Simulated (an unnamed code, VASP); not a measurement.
# Cross-check of Al2O3 (glassy Al2O3) between VASP and the unnamed code

One calculation is typed for both programs; each brings its own data sets. How far apart do they land? Of the first pair: The structure shown is the start of the unnamed-code relaxation below; VASP solves that cell, so the two are compared at the walk's first step.

Main program and level: unnamed code; plane waves, with VASP 6.6.1 beside it; PBE.

## Step 1: The structure

The cell holds 180 atoms: 72 Al and 108 O. Cell: a = 12.547 Å, b = 12.282 Å, c = 12.293 Å, α = 90.2°, β = 88.7°, γ = 90.9°. As first built, before any earlier steps moved the atoms or strained the cell (in the runner's words): 180 atoms (72 Al, 108 O) placed at random at 3.05 g/cm^3, melted at 4500 K for 20 ps at fixed volume with the Morse and Coulomb pair potential with partial charges (Pedone, Malavasi, Menziani, Cormack and Segre, J. Phys. Chem. B 110, 11780 (2006)). Quenched from 4500 K to 300 K at 20 K/ps and fixed volume, held 5 ps. The density is a measured one.

## Step 2: unnamed code: relaxation, PBE

The unnamed code runs on its default PAW (the set named soft_2) files.

The two programs are compared at the cell with which this relaxation starts, whose forces are those of its first step.

Input file input.yaml:

```yaml
crystal:
  lattice:
    - [12.54538, -0.10005, 0.13913]
    - [-0.10005, 12.28149, -0.02147]
    - [0.13913, -0.02147, 12.29215]
  atoms:
    - { symbol: Al, position: [0.10808, 0.34487, 0.83625] }
    - { symbol: Al, position: [0.62816, 0.66953, 0.24483] }
    - { symbol: Al, position: [0.87015, 0.3545, 0.75955] }
    - { symbol: Al, position: [0.92753, 0.41412, 0.98482] }
    - { symbol: Al, position: [0.46973, 0.65959, 0.40268] }
    - { symbol: Al, position: [0.22882, 0.57151, 0.77439] }
    - { symbol: Al, position: [0.94894, 0.80466, 0.67877] }
    - { symbol: Al, position: [0.31956, 0.53944, 0.00975] }
    - { symbol: Al, position: [0.53453, 0.65987, 0.95936] }
    - { symbol: Al, position: [0.81442, 0.53231, 0.3229] }
    - { symbol: Al, position: [0.23265, 0.12429, 0.81143] }
    - { symbol: Al, position: [0.30699, 0.93556, 0.12037] }
    - { symbol: Al, position: [0.00433, 0.14294, 0.72912] }
    - { symbol: Al, position: [0.14216, 0.92858, 0.95505] }
    - { symbol: Al, position: [0.43291, 0.24761, 0.78895] }
    - { symbol: Al, position: [0.11532, 0.4091, 0.48837] }
    - { symbol: Al, position: [0.44507, 0.0824, 0.53055] }
    - { symbol: Al, position: [0.51397, 0.40947, 0.97212] }
    - { symbol: Al, position: [0.81485, 0.58377, 0.68603] }
    - { symbol: Al, position: [0.92966, 0.05766, 0.48553] }
    - { symbol: Al, position: [0.67742, 0.53929, 0.84904] }
    - { symbol: Al, position: [0.1066, 0.62743, 0.44246] }
    - { symbol: Al, position: [0.67463, 0.18539, 0.77464] }
    - { symbol: Al, position: [0.78945, 0.15796, 0.59559] }
    - { symbol: Al, position: [0.57209, 0.86051, 0.10669] }
    - { symbol: Al, position: [0.59997, 0.3996, 0.69273] }
    - { symbol: Al, position: [0.18187, 0.76353, 0.63583] }
    - { symbol: Al, position: [0.91235, 0.9427, 0.8865] }
    - { symbol: Al, position: [0.89223, 0.74781, 0.36209] }
    - { symbol: Al, position: [0.41257, 0.14891, 0.1873] }
[... 144 atom lines left out ...]
    - { symbol: O, position: [0.20533, 0.88652, 0.39657] }
    - { symbol: O, position: [0.88042, 0.72733, 0.22414] }
    - { symbol: O, position: [0.46765, 0.84359, 0.20182] }
    - { symbol: O, position: [0.0096, 0.09361, 0.147] }
    - { symbol: O, position: [0.00663, 0.92507, 0.99319] }
    - { symbol: O, position: [0.06923, 0.83965, 0.60681] }
kpoints:
  mp_grid: { grid: [1, 1, 1] }
hamiltonian:
  xc: pbe
scf:
  occupations: { method: gaussian, width: 0.025 }
output:
  forces: true
  eigenvalues: true
  stress: true
relax:
  f_tol: 0.05
  max_steps: 70
```

Launch:

```
> dft run input.yaml --threads 4 --pin off --max-ram 8192MiB --backend cpu --events-out ev --progress --plain --runs-dir out
```

Numbers of over 12 decimals in the logs are rounded to 6 here.

Output:

```text
Warning: output.stress: scf.convergence.dr2_threshold = 1e-7 eV (the SCF's general default) is looser than the 1.08e-8 eV advised for a printed stress (1e-10 eV for each atom of the cell: 180, of which 108 are counted). What an SCF threshold leaves in a stress goes as its square root, and in the free energy as the threshold itself, and one threshold admits the most on a small cell: [figures from the program's tests c [...]
Engine: dft, aarch64-unknown-linux-gnu
Pseudopotentials: kind: paw
Pseudopotential: Al, paw, valence charge 3, recommended cutoff 420 eV (normal), Al.paw
Pseudopotential: O, paw, valence charge 6, recommended cutoff 420 eV (normal), O.paw
Functional definition: PBE
  parameter kappa = 0.804
  parameter beta = 0.066725
  exchange = pbe_x(kappa = kappa, mu = beta*pi^2/3)
  correlation = pbe_c(beta = beta)
Crystal: 180 atoms, lattice volume = 1893.559 Å³
Basis set: ecut = 420 eV, 36985 PW (Γ), exchange–correlation on 180×180×180 points (8 copies of the dense FFT grid, shifted against one another)
Bands: 612, of which v1, the nominal top of the filled ones, is band 432 counted from 1 (431 counted from 0)
Symmetry: 1 space group operations
Space group: P1 (ITA 1), of the structure as read, at distance tolerance 1.2e-4 Å
k-points: 1
Non-local potential: Al, projectors of the file, l = 0: 2, l = 1: 2, l = 2: 1
Non-local potential: O, projectors of the file, l = 0: 2, l = 1: 2, l = 2: 1
PAW form: soft (Blöchl's): semilocal exchange-correlation on the pseudo side does not see the compensation charge
PAW one-centre angular grid: Al, 110 points (default); XC on 64 Gauss nodes
PAW one-centre angular grid: O, 110 points (default); XC on 64 Gauss nodes
Initial density: superposition of atomic densities (neutral atoms: chi_scale 0, normalization atom), corrected by the library's trained network
Initial wavefunctions: pseudopotential atomic-orbital guess
Functional: x = pbe(κ = 0.804, μ = 0.219515), c = pbe(β = 0.066725)
SCF iter   1: F=—  HF=-100224.482523 eV  |F-HF|=—  |Δ(HF+E_count)|=         —  Δρ=2.53e-3  dr2=1.56e-1  ethr=1.77e-3  ⟨swp⟩=6.0  Hψ=2735  notcnv=0  defer=82
preconditioner: auto → Resta (q_TF=auto, 2.394 Å⁻¹)  ε∞=3.4  [insulator: Δε(μ)=3.896 eV  Ē_g=16.076 eV  σ=0.025 eV  W_gap=1.00  n_scr=452 (ndim 8)  ℏωp=25.1 eV  f_vac=0.033  D(μ)=0.00/eV (n_scr^D=0)  ε∞_Penn≈3.4]
SCF iter   2: F=—  HF=-100224.466980 eV  |F-HF|=—  |Δ(HF+E_count)|=   1.55e-2  Δρ=1.33e-3  dr2=3.48e-2  ethr=1.80e-5  ⟨swp⟩=2.0  Hψ=1143  notcnv=0  defer=173
SCF iter   3: F=—  HF=-100224.475302 eV  |F-HF|=—  |Δ(HF+E_count)|=   8.32e-3  Δρ=5.55e-4  dr2=8.79e-3  ethr=4.03e-6  ⟨swp⟩=2.0  Hψ=782  notcnv=0  defer=173
SCF iter   4: F=—  HF=-100224.475530 eV  |F-HF|=—  |Δ(HF+E_count)|=   2.27e-4  Δρ=1.57e-4  dr2=4.59e-4  ethr=1.02e-6  ⟨swp⟩=2.0  Hψ=781  notcnv=0  defer=173
SCF iter   5: F=—  HF=-100224.475667 eV  |F-HF|=—  |Δ(HF+E_count)|=   1.37e-4  Δρ=1.00e-4  dr2=1.46e-4  ethr=5.32e-8  ⟨swp⟩=2.0  Hψ=955  notcnv=0  defer=173
SCF iter   6: F=-100224.475664 eV  HF=-100224.475659 eV  |F-HF|=4.91e-6  |Δ(HF+E_count)|=   8.03e-6  Δρ=2.12e-5  dr2=8.65e-6  ethr=7.23e-9  ⟨swp⟩=15.0  Hψ=3588  notcnv=0
SCF 1 converged in 6 iterations: F = -100224.475664 eV  dr2 = 8.65e-6
  greatest PAW one-centre occupation: 0.867 electrons in one spin orbital (limit 2), on the O atom at site 170 (counted from 0), in its partial waves of l = 0
relax step   1: F+E_penalty+E_count = -100224.47566384 eV  Δ(F+E_penalty+E_count) = +0.000e0 eV  max|allowed force component| = 7.515e-1 eV/Å  Δτ_max = 0.0000 Å  (6 SCF iters, dr2 threshold 6.25e-5 eV, accepted)
Initial density: handed on by an earlier stage of this run
Initial wavefunctions: those handed on with the density
iter 1 solved again at ethr=3.03e-5 eV; its pass at ethr=3.10e-3 eV (dr2=2.62e-1 eV) is discarded
SCF iter   1: F=—  HF=-100225.272507 eV  |F-HF|=—  |Δ(HF+E_count)|=         —  Δρ=3.92e-3  dr2=2.63e-1  ethr=3.03e-5  ⟨swp⟩=1.0  Hψ=1768  notcnv=0  defer=173
[...]
- { symbol: O, position: [0.450608, 0.525572, 0.950806] }
    - { symbol: O, position: [0.198233, 0.989205, 0.070695] }
    - { symbol: O, position: [0.676837, 0.859125, 0.760227] }
    - { symbol: O, position: [0.782292, 0.246956, 0.480821] }
    - { symbol: O, position: [0.918863, 0.290765, 0.029207] }
    - { symbol: O, position: [0.869825, 0.902562, 0.641401] }
    - { symbol: O, position: [0.310841, 0.164669, 0.095100] }
    - { symbol: O, position: [0.909419, 0.471951, 0.685469] }
    - { symbol: O, position: [0.432743, 0.284832, 0.915718] }
    - { symbol: O, position: [0.993948, 0.283884, 0.780306] }
    - { symbol: O, position: [0.191596, 0.783325, 0.938008] }
    - { symbol: O, position: [0.270186, 0.799249, 0.153804] }
    - { symbol: O, position: [0.983585, 0.394729, 0.433432] }
    - { symbol: O, position: [0.814361, 0.639101, 0.414210] }
    - { symbol: O, position: [0.876662, 0.511415, 0.067573] }
    - { symbol: O, position: [0.385484, 0.027374, 0.435645] }
    - { symbol: O, position: [0.123052, 0.470912, 0.181434] }
    - { symbol: O, position: [0.787458, 0.904960, 0.955837] }
    - { symbol: O, position: [0.364133, 0.664535, 0.319041] }
    - { symbol: O, position: [0.670768, 0.793959, 0.156576] }
    - { symbol: O, position: [0.611610, 0.706898, 0.376478] }
    - { symbol: O, position: [0.069740, 0.673571, 0.092434] }
    - { symbol: O, position: [0.193194, 0.224082, 0.906124] }
    - { symbol: O, position: [0.468670, 0.448135, 0.670944] }
[...]
- { symbol: O, position: [0.943288, 0.550126, 0.263074] }
    - { symbol: O, position: [0.498905, 0.773404, 0.647607] }
    - { symbol: O, position: [0.210354, 0.888247, 0.399665] }
    - { symbol: O, position: [0.875362, 0.739772, 0.210923] }
    - { symbol: O, position: [0.467188, 0.838752, 0.208070] }
    - { symbol: O, position: [0.014259, 0.094409, 0.143369] }
    - { symbol: O, position: [0.00335944, 0.913377, 1.008130] }
    - { symbol: O, position: [0.074815, 0.845178, 0.603912] }
```

It took 10 min on 4 threads of Arm Neoverse N1, shared host; peak memory 3.1 GiB.

## Step 3: VASP: single point, PBE, start cell, pair 1

The same cell, functional, mesh and smearing now go to VASP, with its own data sets.

Lines of VASP's logs that name or quote its potential files are left out.

Input file INCAR:

```
SYSTEM = Al2O3
PREC = Accurate
ENCUT = 520
EDIFF = 1E-06
NELM = 120
ISMEAR = 0
SIGMA = 0.025
LREAL = Auto
ALGO = Normal
GGA = PE
NBANDS = 560
LORBIT = 11
LWAVE = .FALSE.
LCHARG = .FALSE.
ISIF = 2
LASPH = .TRUE.
GGA_COMPAT = .FALSE.
EFERMI = MIDGAP
NCORE = 4
```

Input file POSCAR:

```
Al2O3
1.0
   12.5453800000     -0.1000500000      0.1391300000
   -0.1000500000     12.2814900000     -0.0214700000
    0.1391300000     -0.0214700000     12.2921500000
Al O
72 108
Direct
    0.1080762535      0.3448740537      0.8362465311
    0.6281613785      0.6695282113      0.2448293161
    0.8701522676      0.3544982205      0.7595536006
    0.9275299029      0.4141226702      0.9848190901
    0.4697320458      0.6595895318      0.4026803747
    0.2288203876      0.5715120610      0.7743913460
    0.9489364848      0.8046592312      0.6787706382
    0.3195610170      0.5394362870      0.0097477799
    0.5345269842      0.6598691923      0.9593601325
    0.8144219124      0.5323063851      0.3228986058
    0.2326467135      0.1242925470      0.8114284664
    0.3069939921      0.9355623005      0.1203674254
    0.0043329334      0.1429376843      0.7291211083
    0.1421581267      0.9285785287      0.9550532755
    0.4329089349      0.2476125686      0.7889495021
    0.1153159970      0.4090971623      0.4883717984
    0.4450665004      0.0824020452      0.5305538144
    0.5139673667      0.4094693655      0.9721231052
    0.8148464987      0.5837691047      0.6860283945
    0.9296583385      0.0576588527      0.4855289409
    0.6774230175      0.5392916547      0.8490401376
    0.1065982324      0.6274291386      0.4424563556
    0.6746285871      0.1853869653      0.7746422866
    0.7894491564      0.1579589821      0.5955878604
    0.5720870755      0.8605086191      0.1066925351
    0.5999739346      0.3996013710      0.6927270712
    0.1818699915      0.7635268451      0.6358276908
    0.9123500329      0.9426961875      0.8865010944
    0.8922281734      0.7478116599      0.3620863568
    0.4125693565      0.1489069204      0.1872980933
[... 144 atom lines left out ...]
    0.2053283092      0.8865176294      0.3965674195
    0.8804185469      0.7273301605      0.2241367984
    0.4676479524      0.8435883052      0.2018237641
    0.0095982445      0.0936137589      0.1470023132
    0.0066296235      0.9250740000      0.9931898780
    0.0692272025      0.8396501064      0.6068096881
```

Input file KPOINTS:

```
Automatic mesh
0
Gamma
1 1 1
0 0 0
```

The projector-augmented-wave data sets are Al and O (PBE family, release 64).

Launch:

```
> mpirun -np 16 vasp_gam
```

Output:

```text
[banner, memory and clock lines left out]
running   16 mpi-ranks, on    1 nodes
[...]
LDA part: xc-table for (Slater+PW92), standard interpolation
 POSCAR, INCAR and KPOINTS ok, starting setup
[...]
entering main loop
       N       E                     dE             d eps       ncg     rms          rms(c)
DAV:   1     0.743203528290E+04    0.74320E+04   -0.51217E+05  1136   0.153E+03
DAV:   2    -0.861959982991E+03   -0.82940E+04   -0.79912E+04  1360   0.368E+02
DAV:   3    -0.150403304743E+04   -0.64207E+03   -0.63751E+03  1328   0.107E+02
DAV:   4    -0.151525900903E+04   -0.11226E+02   -0.11186E+02  1304   0.156E+01
[...]
DAV:  17    -0.131792360279E+04    0.61850E-05   -0.97980E-05  1296   0.171E-02    0.133E-02
DAV:  18    -0.131792360165E+04    0.11394E-05   -0.17131E-05  1328   0.778E-03    0.940E-03
DAV:  19    -0.131792360082E+04    0.83089E-06   -0.90631E-06  1312   0.631E-03
   1 F= -.13179236E+04 E0= -.13179236E+04  d E =0.000000E+00
```

Hardware: 16 MPI ranks of AMD EPYC 7R43 (Zen 3), shared host.

Parts of OUTCAR (step 3):

```text
  FREE ENERGIE OF THE ION-ELECTRON SYSTEM (eV)
  ---------------------------------------------------
  free  energy   TOTEN  =     -1317.9236008235 eV

  energy  without entropy=    -1317.9236008235  energy(sigma->0) =    -1317.92360082
```

The run ends at a pressure of 12.28 GPa, with forces up to 0.85 eV/Å.

## Step 4: Comparison

Known differences besides the potentials themselves: the cutoff is 420 eV in the unnamed code and 520 eV in VASP (PREC = Accurate, projectors in real space). Total energies have different zeros and are not compared.

Forces on 10 of the 180 atoms, those with the largest forces and the largest differences (eV/Å; atoms numbered as in POSCAR):

```
atom         unnamed x, y, z            VASP x, y, z
Al13    0.202, 0.188, -0.220    0.221, 0.217, -0.247
Al18    0.238, -0.267, 0.481    0.227, -0.293, 0.513
Al51    0.269, 0.030, -0.016    0.308, 0.039, -0.037
Al70   -0.355, 0.293, -0.079   -0.397, 0.314, -0.078
O108  -0.045, -0.751, -0.316  -0.048, -0.777, -0.335
O139   -0.623, 0.151, -0.082   -0.641, 0.141, -0.091
O142     0.351, 0.373, 0.558     0.347, 0.380, 0.584
O148     0.170, 0.472, 0.397     0.163, 0.486, 0.400
O161  -0.168, -0.073, -0.675  -0.175, -0.076, -0.695
O166    -0.121, 0.115, 0.627    -0.130, 0.118, 0.640
```

The forces differ by 12 meV/Å r.m.s., which is 5.7 % of the r.m.s. force of 0.213 eV/Å (both taken over all components).

## Step 5: unnamed code: relaxation, PBE

This run makes the geometry at which the two programs are then compared.

The structure compared here is the end of the unnamed-code relaxation.

This is the run of step 2 again, met here at its other cell.

## Step 6: VASP: single point, PBE, relaxed atoms in a fixed cell, pair 2

The same cell, functional, mesh and smearing now go to VASP, with its own data sets.

INCAR: that of step 3 with these lines changed.

```diff
@@ -2,3 +2,3 @@
 PREC = Accurate
-ENCUT = 520
+ENCUT = 600
 EDIFF = 1E-06
```

Input file POSCAR:

```
Al2O3
1.0
   12.5453800000     -0.1000500000      0.1391300000
   -0.1000500000     12.2814900000     -0.0214700000
    0.1391300000     -0.0214700000     12.2921500000
Al O
72 108
Direct
    0.1274300000      0.3390300000      0.8250800000
    0.6311800000      0.6800200000      0.2334700000
    0.8678700000      0.3548400000      0.7545100000
    0.9422500000      0.4328000000      0.9658100000
    0.4782000000      0.6578600000      0.4062200000
    0.2278900000      0.5729900000      0.7698400000
    0.9574800000      0.8071800000      0.6786800000
    0.3233200000      0.5346700000      0.0069900000
    0.5330100000      0.6571600000      0.9517200000
    0.8118800000      0.5331000000      0.3193100000
    0.2161900000      0.1044000000      0.8241100000
    0.3153200000      0.9316600000      0.1264100000
    0.9957600000      0.1421000000      0.7406600000
    0.1374400000      0.9152800000      0.9625800000
    0.4084400000      0.2361100000      0.7708300000
    0.1117200000      0.4102100000      0.4896400000
    0.4517900000      0.0978600000      0.5422300000
    0.5107400000      0.3976000000      0.9646200000
    0.8103800000      0.5817100000      0.6721600000
    0.9284400000      0.0582800000      0.4946800000
    0.6748800000      0.5325600000      0.8385700000
    0.1081700000      0.6297300000      0.4436300000
    0.6623800000      0.1803600000      0.7788800000
    0.7823700000      0.1627600000      0.5990200000
    0.5569100000      0.8734400000      0.0976600000
    0.5964000000      0.3848400000      0.6915300000
    0.1878400000      0.7689000000      0.6371500000
    0.9153800000      0.9357900000      0.8967500000
    0.8958700000      0.7504000000      0.3503900000
    0.4166400000      0.1444500000      0.1917700000
[... 144 atom lines left out ...]
    0.2103500000      0.8882500000      0.3996600000
    0.8753600000      0.7397700000      0.2109200000
    0.4671900000      0.8387500000      0.2080700000
    0.0142600000      0.0944100000      0.1433700000
    0.0033600000      0.9133800000      0.0081300000
    0.0748100000      0.8451800000      0.6039100000
```

KPOINTS is that of step 3.

Launch:

```
> mpirun -np 16 vasp_gam
```

Output:

```text
[... set-up lines as in an earlier step ...]
 entering main loop
       N       E                     dE             d eps       ncg     rms          rms(c)
DAV:   1     0.791515241922E+04    0.79152E+04   -0.55305E+05  1128   0.172E+03
DAV:   2    -0.805997020670E+03   -0.87211E+04   -0.83908E+04  1376   0.383E+02
DAV:   3    -0.149616333415E+04   -0.69017E+03   -0.68510E+03  1328   0.111E+02
DAV:   4    -0.150877111240E+04   -0.12608E+02   -0.12558E+02  1312   0.166E+01
[...]
DAV:  17    -0.132050869724E+04    0.87026E-06   -0.37099E-05  1320   0.110E-02    0.107E-02
DAV:  18    -0.132050869624E+04    0.99687E-06   -0.16789E-05  1312   0.819E-03    0.624E-03
DAV:  19    -0.132050869597E+04    0.27526E-06   -0.41435E-06  1176   0.426E-03
   1 F= -.13205087E+04 E0= -.13205087E+04  d E =0.000000E+00
```

From OUTCAR (step 6):

```text
  FREE ENERGIE OF THE ION-ELECTRON SYSTEM (eV)
  ---------------------------------------------------
  free  energy   TOTEN  =     -1320.5086959653 eV

  energy  without entropy=    -1320.5086959653  energy(sigma->0) =    -1320.50869597
```

The run ends at a pressure of 5.55 GPa, with forces up to 0.052 eV/Å.

## Step 7: Side by side

What differs besides the data sets and the points named for the pairs above, as far as they apply: the cutoff is 420 eV in the unnamed code and 600 eV in VASP (PREC = Accurate, projectors in real space). Total energies have different zeros and are not compared.

Compared:

```
              quantity  unnamed  VASP  difference
        pressure (GPa)    5.86   5.55       +0.31
gap on the k mesh (eV)   3.770  3.756      +0.014
```

The largest component of a force difference here is 34 meV/Å. A gap on the mesh is an upper bound, since the band edges may lie between its points.

## Step 8: Results

```json
{
  "r.m.s. force difference (single point, PBE, start cell, pair 1)": "5.7 % of the r.m.s. force",
  "difference in gap on the k mesh (single point, PBE, relaxed atoms in a fixed cell, pair 2)": "0.014 eV",
  "r.m.s. force difference (single point, PBE, relaxed atoms in a fixed cell, pair 2)": "9.3 meV/Å"
}
```

What this shows: The r.m.s. force difference is 5.7 % of the r.m.s. force (single point, PBE, start cell, pair 1), beyond the 3 % picked in this series as the mark of a large difference. What causes the difference of the single point, PBE, start cell, pair 1 pair stays open here. How closely two codes agree says nothing of how well the functional describes the real material.

[Lines on the potential files, build, host, timing and source positions are cut from VASP's logs without a mark.]

[Logs are printed without paths, hosts, clocks, repeated set-up lines and the standing remarks that a program may print on its own settings, such as how far it seeks lower states.]

[Hosts, paths, dates, database ids (printed as entryN), source tags and the programs' standing remarks are cut or masked in the printed files.]

[VASP runs that did not converge can be left out without a line of their own.]
